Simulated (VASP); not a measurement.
# LiInPt (P-6m2) in VASP: further runs, part 2 of 2

VASP 6.6.1.

### 4 Single point, r2SCAN

This run uses another cell than the first one, of 15.79 Å³/atom, 1.056 times its volume.

POSCAR reads:

```
LiInPt
1.0
    4.3645690190      0.0000000000      0.0000000000
   -2.1822840180      3.7798277467      0.0000000000
    0.0000000000      0.0000000000      2.8710907063
Li In Pt
1 1 1
Direct
    0.0000000000      0.0000000000      0.0000000000
    0.3333333333      0.6666666667      0.5000000000
    0.6666666667      0.3333333333      0.0000000000
```

INCAR.step1 reads:

```
PREC = Accurate
ENCUT = 520
ISMEAR = -1
SIGMA = 0.1
LREAL = F
LASPH = T
NELM = 100
NBANDS = 20
GGA = PE
ALGO = Normal
EDIFF = 1E-4
LWAVE = T
LCHARG = F
```

INCAR.step2 reads:

```
PREC = Accurate
ENCUT = 520
EDIFF = 1E-7
ISMEAR = -1
SIGMA = 0.1
LREAL = F
LASPH = T
NELM = 100
ALGO = Normal
ISIF = 2
LWAVE = F
LCHARG = F
METAGGA = R2SCAN
LMIXTAU = T
NBANDS = 20
ISTART = 1
```

KPOINTS reads:

```
regular mesh
0
Gamma
  8 8 10
```

Potentials or basis: VASP PAW PBE potentials, release 64 (Li_sv, In_d, Pt).

Run with:

```sh
cat potpaw_PBE.64/Li_sv/POTCAR potpaw_PBE.64/In_d/POTCAR potpaw_PBE.64/Pt/POTCAR > POTCAR
cp INCAR.step1 INCAR
mpirun -np 1 vasp_std > vasp.out
cp INCAR.step2 INCAR
mpirun -np 1 vasp_std > vasp.out
```

OUTCAR:

```text
PREC = Accurate
   ENCUT = 520
   EDIFF = 1E-7
   ISMEAR = -1
   LREAL = F
   LASPH = T
   NELM = 100
   ISIF = 2
   METAGGA = R2SCAN
   ISTART = 1

 ion  position               nearest neighbor table
   1  0.000  0.000  0.000-   3 2.52   3 2.52   3 2.52   2 2.90   2 2.90   2 2.90   2 2.90   2 2.90
                             2 2.90
   2  0.333  0.667  0.500-   1 2.90   1 2.90   3 2.90   3 2.90   3 2.90   3 2.90   1 2.90   1 2.90
                             3 2.90   3 2.90   1 2.90   1 2.90
   3  0.667  0.333  0.000-   1 2.52   1 2.52   1 2.52   2 2.90   2 2.90   2 2.90   2 2.90   2 2.90
                             2 2.90

  LATTYP: Found a hexagonal cell.
 ALAT       =     4.3645690190
 C/A-ratio  =     0.6578176892

  Lattice vectors:

 A1 = (   4.3645690190,   0.0000000000,   0.0000000000)
 A2 = (  -2.1822840180,   3.7798277467,   0.0000000000)
 A3 = (   0.0000000000,   0.0000000000,   2.8710907063)

Analysis of symmetry for initial positions (statically):
=====================================================================
 Subroutine PRICEL returns:
 Original cell was already a primitive cell.

 Routine SETGRP: Setting up the symmetry group for a
 hexagonal supercell.

 Subroutine GETGRP returns: Found 12 space group operations
 (whereof 12 operations were pure point group operations)
 out of a pool of 24 trial point group operations.

The static configuration has the point symmetry D_3h.

Analysis of symmetry for dynamics (positions and initial velocities):
=====================================================================
 Subroutine PRICEL returns:
 Original cell was already a primitive cell.

 Routine SETGRP: Setting up the symmetry group for a
 hexagonal supercell.

 Subroutine GETGRP returns: Found 12 space group operations
 (whereof 12 operations were pure point group operations)
 out of a pool of 24 trial point group operations.

The dynamic configuration has the point symmetry D_3h.

 Subroutine INISYM returns: Found 12 space group operations
 (whereof 12 operations are pure point group operations),
 and found     1 'primitive' translations

----------------------------------------------------------------------------------------

                                     Primitive cell

  volume of cell :      47.3653

  direct lattice vectors                    reciprocal lattice vectors
     4.364569019  0.000000000  0.000000000     0.229117697  0.132281130  0.000000000
    -2.182284018  3.779827747  0.000000000     0.000000000  0.264562321  0.000000000
     0.000000000  0.000000000  2.871090706     0.000000000  0.000000000  0.348299689

  length of vectors
     4.364569019  4.364568860  2.871090706     0.264562311  0.264562321  0.348299689

  position of ions in fractional coordinates (direct lattice)
     0.000000000  0.000000000  0.000000000
     0.333333333  0.666666667  0.500000000
     0.666666667  0.333333333  0.000000000

  ion indices of the primitive-cell ions
   primitive index   ion index
                 1           1
                 2           2
                 3           3

----------------------------------------------------------------------------------------

 KPOINTS: regular mesh

Automatic generation of k-mesh.
 Grid dimensions read from file:
 generate k-points for:    8    8   10

 Generating k-lattice:

  Cartesian coordinates                     Fractional coordinates (reciprocal lattice)
     0.028639712  0.016535141  0.000000000     0.125000000  0.000000000  0.000000000
     0.000000000  0.033070290  0.000000000     0.000000000  0.125000000  0.000000000
     0.000000000  0.000000000  0.034829969     0.000000000  0.000000000  0.100000000

  Length of vectors
     0.033070289  0.033070290  0.034829969

  Shift w.r.t. Gamma in fractional coordinates (k-lattice)
     0.000000000  0.000000000  0.000000000

 Subroutine IBZKPT returns following result:
 ===========================================

 Found     60 irreducible k-points:

 Following reciprocal coordinates:
            Coordinates               Weight
  0.000000  0.000000  0.000000      1.000000
  0.125000 -0.000000  0.000000      6.000000
  0.250000 -0.000000  0.000000      6.000000
  0.375000  0.000000  0.000000      6.000000
  0.500000 -0.000000  0.000000      3.000000
  0.125000  0.125000  0.000000      6.000000
[... 16 lines left out ...]
  0.250000 -0.000000  0.200000     12.000000
  0.375000  0.000000  0.200000     12.000000
 [... further k-points ...]
   k-points           NKPTS =     60   k-points in BZ     NKDIM =     60   number of bands    NBANDS=     20
   number of dos      NEDOS =    301   number of ions     NIONS =      3
   total plane-waves  NPLWV =  24576
   dimension x,y,z NGX =    32 NGY =   32 NGZ =   24
   dimension x,y,z NGXF=    64 NGYF=   64 NGZF=   48
   ions per type =               1   1   1
   NGX,Y,Z   is equivalent  to a cutoff of  12.19, 12.19, 13.90 a.u.
   NGXF,Y,Z  is equivalent  to a cutoff of  24.38, 24.38, 27.79 a.u.
 SYSTEM =  unknown system
   PREC   = accura    normal or accurate (medium, high low for compatibility)
   ISTART =      1    job   : 0-new  1-cont  2-samecut
   ICHARG =      0    charge: 1-file 2-atom 10-const
   ISPIN  =      1    spin polarized calculation?
   LNONCOLLINEAR =      F non collinear calculations
   LSORBIT =      F    spin-orbit coupling
   LASPH  =      T    aspherical Exc in radial PAW
   ENCUT  =  520.0 eV  38.22 Ry    6.18 a.u.   8.12  8.12  5.34*2*pi/ulx,y,z
   NELM   =    100;   NELMIN=  2; NELMDL=  0     # of ELM steps
   EDIFF  = 0.1E-06   stopping-criterion for ELM
   LREAL  =      F    real-space projection
   EDIFFG = 0.1E-05   stopping-criterion for IOM
   NSW    =      0    number of steps for IOM
   IBRION =     -1    ionic relax: 0-MD 1-quasi-New 2-CG
   NFREE  =      0    steps in history (QN), initial steepest desc. (CG)
   ISIF   =      2    stress and relaxation
   ISYM   =      2    0-nonsym 1-usesym 2-fastsym
   POTIM  = 0.5000    time-step for ionic-motion
   TEBEG  =    0.0;   TEEND  =   0.0 temperature during run
   PSTRESS=    0.0 pullay stress
   NELECT =      26.0000    total number of electrons
   NUPDOWN=      -1.0000    fix difference up-down
   EMIN   =  10.00;   EMAX   =-10.00  energy-range for DOS
   EFERMI =   0.00;   METHOD = LEGACY
   ISMEAR =    -1;   SIGMA  =   0.10  broadening in eV -4-tet -1-fermi 0-gaus
   EFERMI_NEDOS =   21; number of points for ismear=-14 and -15
   IALGO  =     38    algorithm
   IMIX   =      4    mixing-type and parameters
     AMIX     =   0.40;   BMIX     =  1.00
     AMIX_MAG =   1.60;   BMIX_MAG =  1.00
  volume/ion in A,a.u.               =      15.79       106.55
  Fermi-wavevector in a.u.,A,eV,Ry     =   1.340435  2.533055 24.446496  1.796767
  Thomas-Fermi vector in A             =   2.468748
   LORBIT       =      0    0 simple, 1 ext, 2 COOP (PROOUT), +10 PAW based schemes
   METAGGA = R2SCAN    functional components
   LHFCALC =     F    Hartree Fock is set to
   AEXX    =    0.0000 exact exchange contribution
   IVDW    =     0    specifies the selected vdW correction
   LEPSILON=     F    determine dielectric tensor
   LRPA    =     F    only Hartree local field effects (RPA)
 non-spin polarized calculation
  energy-cutoff  :      520.00
  volume of cell :       47.37
 maximum number of plane-waves:      1284
   NGX = 17   NGY = 17   NGZ = 11

 number of electron      25.9999990 magnetization

 Free energy of the ion-electron system (eV)
  ---------------------------------------------------
  ext. energy  EPLUGINS =         0.00000000
  ---------------------------------------------------
  free energy    TOTEN  =       -78.27661793 eV

  energy without entropy =      -78.25529162  energy(sigma->0) =      -78.26595478

 E-fermi :   8.5306     XC(G=0): -12.2739

 val. band max:        8.4451480855   @ k =   0.2500   0.2500   0.2000
 cond. band min:       8.5592312571   @ k =   0.2500   0.1250   0.4000
 fundamental gap:      0.1140831716
 Fermi energy:         8.5305850920

 k-point     1 :       0.0000    0.0000    0.0000
  band No.  band energies     occupation
      1     -39.0702      2.00000
      2      -7.2242      2.00000
      3      -6.6459      2.00000
      4      -6.6459      2.00000
      5      -6.4270      2.00000
      6      -6.4269      2.00000
[... 12 lines left out ...]
     19      17.2440      0.00000
[... 513 lines left out ...]
      4      -6.6070      2.00000
      5      -6.6008      2.00000
      6      -6.5932      2.00000
[... 12 lines left out ...]
     19      19.1016      0.00000
     20      21.3514      0.00000

 [... further k-points ...]

------------------------ aborting loop because EDIFF is reached ----------------------------------------

  FORCE on cell =-STRESS in cart. coord.  units (eV):
  Direction    XX          YY          ZZ          XY          YZ          ZX
  --------------------------------------------------------------------------------------
  -------------------------------------------------------------------------------------
  Total        0.5650133      0.5650133      0.2318579      0.0000001     -0.0000000      0.0000000
  in kB       19.1121247     19.1121257      7.8428205      0.0000025     -0.0000000      0.0000000
  external PRESSURE =      15.3556903 kB  Pullay stress =       0.0000000 kB

 VOLUME and BASIS-vectors are now :
 -----------------------------------------------------------------------------
  energy-cutoff  :      520.00
  volume of cell :       47.37
      direct lattice vectors                 reciprocal lattice vectors
     4.364569019  0.000000000  0.000000000     0.229117697  0.132281130  0.000000000
    -2.182284018  3.779827747  0.000000000     0.000000000  0.264562321  0.000000000
     0.000000000  0.000000000  2.871090706     0.000000000  0.000000000  0.348299689

 POSITION                                       TOTAL-FORCE (eV/Angst)
 -----------------------------------------------------------------------------------
      0.00000      0.00000      0.00000         0.000000      0.000000      0.000000
      0.00000      2.51989      1.43555         0.000000      0.000000      0.000000
      2.18228      1.25994      0.00000        -0.000000      0.000000      0.000000
 -----------------------------------------------------------------------------------
    total drift:                               -0.000003      0.000001     -0.000000

  FREE ENERGIE OF THE ION-ELECTRON SYSTEM (eV)
  ---------------------------------------------------
  free  energy   TOTEN  =       -78.2766179325 eV

  energy  without entropy=      -78.2552916234  energy(sigma->0) =      -78.26595478
```

Wall time 2.1 min (1 thread of Intel Xeon Platinum 8559C (Emerald Rapids), shared host); peak memory 0.22 GiB.

What came out:

| Property | Result |
| --- | --- |
| Free energy | -78.2766 eV |
| Band gap on the k mesh | zero (band 13 reaches 12.06 eV, above the bottom of band 14 at 6.67 eV) |

Levels at points of the mesh, in eV from the Fermi level:
```tsv
k point	band 11	band 12	band 13	band 14	band 15	band 16
(0.00, 0.00, 0.00)	-1.84	-1.84	2.25	2.25	3.59	4.99
(0.50, 0.00, 0.00)	-3.11	-2.02	-1.83	-1.55	4.03	10.71
(0.00, 0.00, 0.50)	-3.16	-3.16	0.79	5.55	5.55	6.95
(0.50, 0.00, 0.50)	-2.58	-1.67	-0.90	1.65	2.62	4.45
```

Caveat: the cutoff is under 1.25 times the usual one of these potentials, so pressure, stress and relaxed cells hold a basis-set (Pulay) error; the PAW data sets were made with another functional, which shifts forces and pressure a little; spin-orbit coupling is left out, which moves the levels of the heavy elements.

### 5 Summary

| cell | gap on the mesh (eV) |
| --- | --- |
| a = 4.287, b = 4.287, c = 2.820 Å, angles 90.0, 90.0, 120.0°, 3 atoms | none |
| a = 4.326, b = 4.326, c = 2.846 Å, angles 90.0, 90.0, 120.0°, 3 atoms | none |
| a = 4.365, b = 4.365, c = 2.871 Å, angles 90.0, 90.0, 120.0°, 3 atoms | none |

Alike in all rows: task single point; level r2SCAN; potentials or basis VASP PAW PBE potentials, release 64 (Li_sv, In_d, Pt); no spin polarisation; k mesh 8 × 8 × 10; cutoff (eV) 520; smearing fermi-dirac 0.1 eV.

Caveats: the cutoff is under 1.25 times the usual one of these potentials, so pressure, stress and relaxed cells hold a basis-set (Pulay) error; the PAW data sets were made with another functional, which shifts forces and pressure a little; spin-orbit coupling is left out, which moves the levels of the heavy elements.

Absolute energies hang on the potentials; compare differences alone.
